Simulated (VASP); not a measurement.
# TlIO3 in VASP: a series of runs

The runs below take TlIO3 through single point, with r2SCAN.

All numbers are computed with VASP 6.6.1; they aren't measurements. Logs are shortened: lines on timing, memory, paths and dates and some standing lists are left out, and cuts for length are marked.

**1. The cell of the first run**

The structure is cubic, space group Pm-3m (No. 221). The conventional cell has a = 4.250 Å, b = 4.250 Å, c = 4.250 Å, α = 90.00°, β = 90.00°, γ = 90.00°. Within 4.0 Å of Tl (site symmetry m-3m) lie 12 O at 3.00 Å and 8 I at 3.68 Å. I (site symmetry m-3m) has 6 O at 2.12 Å within 2.8 Å. O (site symmetry 4/mmm) has 2 I at 2.12 Å within 2.8 Å.

**2. Single point, r2SCAN**

Input file POSCAR:

```
TlIO3
1.0
    4.2496670000      0.0000000000      0.0000000000
    0.0000000000      4.2496670000      0.0000000000
    0.0000000000      0.0000000000      4.2496670000
Tl I O
1 1 3
Direct
    0.0000000000      0.0000000000      0.0000000000
    0.5000000000      0.5000000000      0.5000000000
    0.5000000000      0.0000000000      0.5000000000
    0.5000000000      0.5000000000      0.0000000000
    0.0000000000      0.5000000000      0.5000000000
```

Input file INCAR.step1:

```
PREC = Accurate ; ENCUT = 520
ISMEAR = -1 ; SIGMA = 0.01
LREAL = False ; LASPH = True
NELM = 60 ; NBANDS = 27
GGA = PE ; ALGO = Normal
EDIFF = 1E-4 ; LWAVE = True
LCHARG = False
```

Input file INCAR.step2:

```
PREC = Accurate ; ENCUT = 520
EDIFF = 1E-6 ; ISMEAR = -1
SIGMA = 0.01 ; LREAL = False
LASPH = True ; NELM = 60
ALGO = Normal ; ISIF = 2
LWAVE = False ; LCHARG = False
METAGGA = R2SCAN ; LMIXTAU = True
NBANDS = 27 ; ISTART = 1
```

Input file KPOINTS:

```
Automatic mesh
0
Gamma
  3 3 3
```

Potentials or basis: VASP PAW PBE potentials, release 64 (Tl_d, I, O).

Command:

```
$ cat potpaw_PBE.64/Tl_d/POTCAR potpaw_PBE.64/I/POTCAR potpaw_PBE.64/O/POTCAR > POTCAR
$ cp INCAR.step1 INCAR
$ mpirun -np 1 vasp_std > vasp.out
$ cp INCAR.step2 INCAR
$ mpirun -np 1 vasp_std > vasp.out
```

OUTCAR:

```text
PREC = Accurate
   ENCUT = 520
   EDIFF = 1E-6
   ISMEAR = -1
   LREAL = False
   LASPH = True
   NELM = 60
   ISIF = 2
   METAGGA = R2SCAN
   ISTART = 1

 ion  position               nearest neighbor table
   1  0.000  0.000  0.000-   3 3.00   4 3.00   5 3.00   3 3.00   5 3.00   4 3.00   5 3.00   5 3.00
                             3 3.00   4 3.00   3 3.00   4 3.00   2 3.68   2 3.68   2 3.68   2 3.68
   2  0.500  0.500  0.500-   3 2.12   4 2.12   5 2.12   4 2.12   3 2.12   5 2.12   1 3.68   1 3.68
                             1 3.68   1 3.68   1 3.68   1 3.68   1 3.68   1 3.68
   3  0.500  0.000  0.500-   2 2.12   2 2.12   1 3.00   1 3.00   1 3.00   1 3.00
   4  0.500  0.500  0.000-   2 2.12   2 2.12   1 3.00   1 3.00   1 3.00   1 3.00
   5  0.000  0.500  0.500-   2 2.12   2 2.12   1 3.00   1 3.00   1 3.00   1 3.00

  LATTYP: Found a simple cubic cell.
 ALAT       =     4.2496670000

  Lattice vectors:

 A1 = (   4.2496670000,   0.0000000000,   0.0000000000)
 A2 = (   0.0000000000,   4.2496670000,   0.0000000000)
 A3 = (   0.0000000000,   0.0000000000,   4.2496670000)

Analysis of symmetry for initial positions (statically):
=====================================================================
 Subroutine PRICEL returns:
 Original cell was already a primitive cell.

 Routine SETGRP: Setting up the symmetry group for a
 simple cubic supercell.

 Subroutine GETGRP returns: Found 48 space group operations
 (whereof 48 operations were pure point group operations)
 out of a pool of 48 trial point group operations.

The static configuration has the point symmetry O_h .

Analysis of symmetry for dynamics (positions and initial velocities):
=====================================================================
 Subroutine PRICEL returns:
 Original cell was already a primitive cell.

 Routine SETGRP: Setting up the symmetry group for a
 simple cubic supercell.

 Subroutine GETGRP returns: Found 48 space group operations
 (whereof 48 operations were pure point group operations)
 out of a pool of 48 trial point group operations.

The dynamic configuration has the point symmetry O_h .

 Subroutine INISYM returns: Found 48 space group operations
 (whereof 48 operations are pure point group operations),
 and found     1 'primitive' translations

----------------------------------------------------------------------------------------

                                     Primitive cell

[... 75 lines left out ...]
   EDIFF  = 0.1E-05   stopping-criterion for ELM
   LREAL  =      F    real-space projection
   EDIFFG = 0.1E-04   stopping-criterion for IOM
   NSW    =      0    number of steps for IOM
   IBRION =     -1    ionic relax: 0-MD 1-quasi-New 2-CG
   NFREE  =      0    steps in history (QN), initial steepest desc. (CG)
   ISIF   =      2    stress and relaxation
   ISYM   =      2    0-nonsym 1-usesym 2-fastsym
   POTIM  = 0.5000    time-step for ionic-motion
   TEBEG  =    0.0;   TEEND  =   0.0 temperature during run
   PSTRESS=    0.0 pullay stress
   NELECT =      38.0000    total number of electrons
   NUPDOWN=      -1.0000    fix difference up-down
   EMIN   =  10.00;   EMAX   =-10.00  energy-range for DOS
   EFERMI =   0.00;   METHOD = LEGACY
   ISMEAR =    -1;   SIGMA  =   0.01  broadening in eV -4-tet -1-fermi 0-gaus
   EFERMI_NEDOS =   21; number of points for ismear=-14 and -15
   IALGO  =     38    algorithm
   IMIX   =      4    mixing-type and parameters
     AMIX     =   0.40;   BMIX     =  1.00
     AMIX_MAG =   1.60;   BMIX_MAG =  1.00
  volume/ion in A,a.u.               =      15.35       103.58
  Fermi-wavevector in a.u.,A,eV,Ry     =   1.295133  2.447447 22.822007  1.677370
  Thomas-Fermi vector in A             =   2.426672
   LORBIT       =      0    0 simple, 1 ext, 2 COOP (PROOUT), +10 PAW based schemes
   METAGGA = R2SCAN    functional components
   LHFCALC =     F    Hartree Fock is set to
   AEXX    =    0.0000 exact exchange contribution
   IVDW    =     0    specifies the selected vdW correction
   LEPSILON=     F    determine dielectric tensor
   LRPA    =     F    only Hartree local field effects (RPA)
 non-spin polarized calculation
  energy-cutoff  :      520.00
  volume of cell :       76.75
 maximum number of plane-waves:      2103
 NGX is ok and might be reduce to    32
   NGX = 15   NGY = 15   NGZ = 15

 number of electron      37.9999993 magnetization

 Free energy of the ion-electron system (eV)
  ---------------------------------------------------
  ext. energy  EPLUGINS =         0.00000000
  ---------------------------------------------------
  free energy    TOTEN  =       -97.62451242 eV

  energy without entropy =      -97.62451242  energy(sigma->0) =      -97.62451242

 E-fermi :   5.2662     XC(G=0): -11.1755

 val. band max:        4.9330204386   @ k =   0.3333   0.3333   0.0000
 cond. band min:       7.4565461056   @ k =   0.3333   0.3333   0.3333
 fundamental gap:      2.5235256671
 Fermi energy:         5.2661969227

 k-point     1 :       0.0000    0.0000    0.0000
  band No.  band energies     occupation
      1     -15.9536      2.00000
      2     -12.9687      2.00000
      3     -12.9687      2.00000
      4      -4.9195      2.00000
      5      -4.3046      2.00000
      6      -4.3046      2.00000
[... 109 lines left out ...]
     26      17.8881      0.00000
     27      18.0037      0.00000

------------------------ aborting loop because EDIFF is reached ----------------------------------------

  FORCE on cell =-STRESS in cart. coord.  units (eV):
  Direction    XX          YY          ZZ          XY          YZ          ZX
  --------------------------------------------------------------------------------------
  -------------------------------------------------------------------------------------
  Total       -2.4308718     -2.4308718     -2.4308718      0.0000000      0.0000000      0.0000000
  in kB      -50.7467146    -50.7467146    -50.7467146      0.0000000      0.0000000      0.0000000
  external PRESSURE =     -50.7467146 kB  Pullay stress =       0.0000000 kB

 VOLUME and BASIS-vectors are now :
 -----------------------------------------------------------------------------
  energy-cutoff  :      520.00
  volume of cell :       76.75
      direct lattice vectors                 reciprocal lattice vectors
     4.249667000  0.000000000  0.000000000     0.235312555  0.000000000  0.000000000
     0.000000000  4.249667000  0.000000000     0.000000000  0.235312555  0.000000000
     0.000000000  0.000000000  4.249667000     0.000000000  0.000000000  0.235312555

 POSITION                                       TOTAL-FORCE (eV/Angst)
 -----------------------------------------------------------------------------------
      0.00000      0.00000      0.00000         0.000000      0.000000      0.000000
      2.12483      2.12483      2.12483         0.000000      0.000000      0.000000
      2.12483      0.00000      2.12483         0.000000      0.000000      0.000000
      2.12483      2.12483      0.00000         0.000000      0.000000      0.000000
      0.00000      2.12483      2.12483         0.000000      0.000000      0.000000
 -----------------------------------------------------------------------------------
    total drift:                                0.000000     -0.000000     -0.000000

  FREE ENERGIE OF THE ION-ELECTRON SYSTEM (eV)
  ---------------------------------------------------
  free  energy   TOTEN  =       -97.6245124248 eV

  energy  without entropy=      -97.6245124248  energy(sigma->0) =      -97.62451242
```

OUTCAR.step1:

```text
PREC = Accurate
   ENCUT = 520
   ISMEAR = -1
   LREAL = False
   LASPH = True
   NELM = 60
[... 330 lines left out ...]
      2.12483      0.00000      2.12483         0.000000      0.000000      0.000000
      2.12483      2.12483      0.00000         0.000000      0.000000      0.000000
      0.00000      2.12483      2.12483         0.000000      0.000000      0.000000
 -----------------------------------------------------------------------------------
    total drift:                                0.000000     -0.000000     -0.000000

  FREE ENERGIE OF THE ION-ELECTRON SYSTEM (eV)
  ---------------------------------------------------
  free  energy   TOTEN  =       -20.5136763055 eV

  energy  without entropy=      -20.5136763055  energy(sigma->0) =      -20.51367631
```

It took 2.4 min on 1 thread of Intel Xeon 8259CL, shared host; peak memory 0.19 GiB.

Results:

```yaml
Free_energy: -97.6245 eV
Pressure: -5.1 GPa
Band_gap_on_the_k_mesh: 2.52 eV (least direct gap 3.13 eV)
```

Levels at points of the mesh, in eV from the valence-band top:
| k point | band 17 | band 18 | band 19 | band 20 | band 21 | band 22 |
| --- | --- | --- | --- | --- | --- | --- |
| (0.00, 0.00, 0.00) | -1.73 | -1.73 | -1.73 | 7.12 | 7.12 | 7.12 |

Caveat: the k points lie up to 0.49 Å⁻¹ apart; the PAW data sets were made with another functional, which shifts forces and pressure a little; spin-orbit coupling is left out, which moves the levels of the heavy elements; an odd mesh through Γ misses points on the zone boundary, where band edges can lie.

**3. Single point, r2SCAN**

POSCAR: that of step 2 with these lines changed.

```diff
@@ -8,3 +8,3 @@
 Direct
-    0.0000000000      0.0000000000      0.0000000000
+    0.0000000000      0.0050000000      0.0000000000
     0.5000000000      0.5000000000      0.5000000000
```

Input file INCAR.step1:

```
SYSTEM = TlIO3
ALGO = Normal
EDIFF = 1E-4
ENCUT = 520
GGA = PE
ISMEAR = -1
LASPH = .TRUE.
LCHARG = .FALSE.
LREAL = .FALSE.
LWAVE = .TRUE.
NBANDS = 27
NELM = 80
PREC = Accurate
SIGMA = 0.01
```

Input file INCAR.step2:

```
SYSTEM = TlIO3
ALGO = Normal
EDIFF = 1E-7
ENCUT = 520
ISIF = 2
ISMEAR = -1
ISTART = 1
LASPH = .TRUE.
LCHARG = .FALSE.
LMIXTAU = .TRUE.
LREAL = .FALSE.
LWAVE = .FALSE.
METAGGA = R2SCAN
NBANDS = 27
NELM = 80
PREC = Accurate
SIGMA = 0.01
```

Input file KPOINTS:

```
k-points
0
G
  3 3 3
  0 0 0
```

Potentials or basis: VASP PAW PBE potentials, release 64 (Tl_d, I, O).

Command:

```
$ cat potpaw_PBE.64/Tl_d/POTCAR potpaw_PBE.64/I/POTCAR potpaw_PBE.64/O/POTCAR > POTCAR
$ cp INCAR.step1 INCAR
$ mpirun -np 1 vasp_std > vasp.out
$ cp INCAR.step2 INCAR
$ mpirun -np 1 vasp_std > vasp.out
```

Run time: 3.5 min. Hardware: 1 thread of Intel Xeon 8259CL, shared host; peak memory 0.19 GiB.

Results (log left out):

```
Free energy            : -97.6240 eV
Pressure               : -5.0 GPa
Largest force          : 0.051 eV/Å
Band gap on the k mesh : 2.52 eV (least direct gap 3.13 eV)
```

Forces on the atoms (eV/Å):
```
Tl   0.000 -0.051  0.000
I    0.000  0.045  0.000
O    0.000  0.004  0.000
O    0.000  0.001  0.000
O    0.000  0.001  0.000
```

Levels at points of the mesh, in eV from the valence-band top:
```tsv
k point	band 17	band 18	band 19	band 20	band 21	band 22
(0.00, 0.00, 0.00)	-1.73	-1.73	-1.73	7.12	7.12	7.12
```

Caveat: the k points lie up to 0.49 Å⁻¹ apart; the PAW data sets were made with another functional, which shifts forces and pressure a little; spin-orbit coupling is left out, which moves the levels of the heavy elements.

**4. Single point, r2SCAN**

POSCAR: that of step 3 with these lines changed.

```diff
@@ -8,3 +8,3 @@
 Direct
-    0.0000000000      0.0050000000      0.0000000000
+    0.0000000000      0.0100000000      0.0000000000
     0.5000000000      0.5000000000      0.5000000000
```

Input file INCAR.step1:

```
SYSTEM = TlIO3
PREC = Accurate
ENCUT = 520
ISMEAR = -1
SIGMA = 0.01
LREAL = .FALSE.
LASPH = .TRUE.
NELM = 60
NBANDS = 27
GGA = PE
ALGO = Normal
EDIFF = 1E-4
LWAVE = .TRUE.
LCHARG = .FALSE.
```

Input file INCAR.step2:

```
SYSTEM = TlIO3
PREC = Accurate
ENCUT = 520
EDIFF = 1E-6
ISMEAR = -1
SIGMA = 0.01
LREAL = .FALSE.
LASPH = .TRUE.
NELM = 60
ALGO = Normal
ISIF = 2
LWAVE = .FALSE.
LCHARG = .FALSE.
METAGGA = R2SCAN
LMIXTAU = .TRUE.
NBANDS = 27
ISTART = 1
```

Input file KPOINTS:

```
regular mesh
0
G
  3 3 3
  0 0 0
```

Command:

```
$ cat potpaw_PBE.64/Tl_d/POTCAR potpaw_PBE.64/I/POTCAR potpaw_PBE.64/O/POTCAR > POTCAR
$ cp INCAR.step1 INCAR
$ mpirun -np 1 vasp_std > vasp.out
$ cp INCAR.step2 INCAR
$ mpirun -np 1 vasp_std > vasp.out
```

Wall time 3.9 min (1 thread of Intel Xeon 8259CL, shared host); peak memory 0.2 GiB.

The run converged. Its results:

| Quantity | Value |
| --- | --- |
| Free energy | -97.6223 eV |
| Pressure | -5.0 GPa |
| Largest force | 0.102 eV/Å |
| Band gap on the k mesh | 2.52 eV (least direct gap 3.13 eV) |

Forces on the atoms (eV/Å):
```
Tl   0.000 -0.102  0.000
I    0.000  0.091  0.000
O    0.000  0.009  0.000
O    0.000  0.001  0.000
O    0.000  0.001  0.000
```

Levels at points of the mesh, in eV from the valence-band top:
| k point | band 16 | band 17 | band 18 | band 19 | band 20 | band 21 | band 22 | band 23 |
| --- | --- | --- | --- | --- | --- | --- | --- | --- |
| (0.00, 0.00, 0.00) | -2.04 | -1.74 | -1.74 | -1.74 | 7.12 | 7.12 | 7.12 | 8.83 |

Caveat: the k points lie up to 0.49 Å⁻¹ apart; the PAW data sets were made with another functional, which shifts forces and pressure a little; spin-orbit coupling is left out, which moves the levels of the heavy elements.

**5. Single point, r2SCAN**

POSCAR: that of step 4 with these lines changed.

```diff
@@ -8,3 +8,3 @@
 Direct
-    0.0000000000      0.0100000000      0.0000000000
+    0.0000000000      0.0150000000      0.0000000000
     0.5000000000      0.5000000000      0.5000000000
```

Input file INCAR.step1:

```
SYSTEM = TlIO3
ALGO = Normal
EDIFF = 1E-4
ENCUT = 520
GGA = PE
ISMEAR = -1
LASPH = .True.
LCHARG = .False.
LREAL = .False.
LWAVE = .True.
NBANDS = 27
NELM = 100
PREC = Accurate
SIGMA = 0.01
```

Input file INCAR.step2:

```
SYSTEM = TlIO3
ALGO = Normal
EDIFF = 1E-7
ENCUT = 520
ISIF = 2
ISMEAR = -1
ISTART = 1
LASPH = .True.
LCHARG = .False.
LMIXTAU = .True.
LREAL = .False.
LWAVE = .False.
METAGGA = R2SCAN
NBANDS = 27
NELM = 100
PREC = Accurate
SIGMA = 0.01
```

Input file KPOINTS:

```
k-points
0
Gamma
  3 3 3
  0 0 0
```

Potentials or basis: VASP PAW PBE potentials, release 64 (Tl_d, I, O).

Command:

```
$ cat potpaw_PBE.64/Tl_d/POTCAR potpaw_PBE.64/I/POTCAR potpaw_PBE.64/O/POTCAR > POTCAR
$ cp INCAR.step1 INCAR
$ mpirun -np 1 vasp_std > vasp.out
$ cp INCAR.step2 INCAR
$ mpirun -np 1 vasp_std > vasp.out
```

OUTCAR:

```text
SYSTEM = TlIO3
   EDIFF = 1E-7
   ENCUT = 520
   ISIF = 2
   ISMEAR = -1
   ISTART = 1
   LASPH = .True.
   LREAL = .False.
   METAGGA = R2SCAN
   NELM = 100
   PREC = Accurate

 ion  position               nearest neighbor table
   1  0.000  0.015  0.000-   4 2.96   5 2.96   5 2.96   4 2.96   3 3.01   3 3.01   3 3.01   3 3.01
                             4 3.05   5 3.05   5 3.05   4 3.05   2 3.64   2 3.64   2 3.64   2 3.64
   2  0.500  0.500  0.500-   3 2.12   4 2.12   5 2.12   4 2.12   3 2.12   5 2.12   1 3.64   1 3.64
                             1 3.64   1 3.64   1 3.72   1 3.72   1 3.72   1 3.72
[... 366 lines left out ...]
  -------------------------------------------------------------------------------------
  Total       -2.3731938     -2.3992962     -2.3731938      0.0000000      0.0000000     -0.0000000
  in kB      -49.5426324    -50.0875442    -49.5426324      0.0000000      0.0000000     -0.0000000
  external PRESSURE =     -49.7242697 kB  Pullay stress =       0.0000000 kB

 VOLUME and BASIS-vectors are now :
 -----------------------------------------------------------------------------
  energy-cutoff  :      520.00
  volume of cell :       76.75
      direct lattice vectors                 reciprocal lattice vectors
     4.249667000  0.000000000  0.000000000     0.235312555  0.000000000  0.000000000
     0.000000000  4.249667000  0.000000000     0.000000000  0.235312555  0.000000000
     0.000000000  0.000000000  4.249667000     0.000000000  0.000000000  0.235312555

 POSITION                                       TOTAL-FORCE (eV/Angst)
 -----------------------------------------------------------------------------------
      0.00000      0.06375      0.00000        -0.000000     -0.152722     -0.000000
      2.12483      2.12483      2.12483        -0.000000      0.135651      0.000000
      2.12483      0.00000      2.12483        -0.000000      0.013064      0.000000
      2.12483      2.12483      0.00000        -0.000000      0.002004      0.000000
      0.00000      2.12483      2.12483         0.000000      0.002004      0.000000
 -----------------------------------------------------------------------------------
    total drift:                                0.000000     -0.000137     -0.000000

  FREE ENERGIE OF THE ION-ELECTRON SYSTEM (eV)
  ---------------------------------------------------
  free  energy   TOTEN  =       -97.6196464112 eV

  energy  without entropy=      -97.6196464112  energy(sigma->0) =      -97.61964641
```

OUTCAR.step1:

```text
SYSTEM = TlIO3
   EDIFF = 1E-4
   ENCUT = 520
   GGA = PE
   ISMEAR = -1
   LASPH = .True.
[... 393 lines left out ...]
      2.12483      0.00000      2.12483         0.000000      0.012436     -0.000000
      2.12483      2.12483      0.00000         0.000000      0.008321     -0.000000
      0.00000      2.12483      2.12483         0.000000      0.008321     -0.000000
 -----------------------------------------------------------------------------------
    total drift:                                0.000000      0.000031     -0.000000

  FREE ENERGIE OF THE ION-ELECTRON SYSTEM (eV)
  ---------------------------------------------------
  free  energy   TOTEN  =       -20.5088043371 eV

  energy  without entropy=      -20.5088043371  energy(sigma->0) =      -20.50880434
```

It took 2.3 min on 1 thread of Intel Xeon 8259CL, shared host; peak memory 0.19 GiB.

Results:

```
Free energy            : -97.6196 eV
Pressure               : -5.0 GPa
Largest force          : 0.153 eV/Å
Band gap on the k mesh : 2.52 eV (least direct gap 3.12 eV)
```

Forces on the atoms (eV/Å):
```
Tl   0.000 -0.153  0.000
I    0.000  0.136  0.000
O    0.000  0.013  0.000
O    0.000  0.002  0.000
O    0.000  0.002  0.000
```

Caveat: the k points lie up to 0.49 Å⁻¹ apart; the PAW data sets were made with another functional, which shifts forces and pressure a little; spin-orbit coupling is left out, which moves the levels of the heavy elements.

(Part 1 of 2 ends here.)
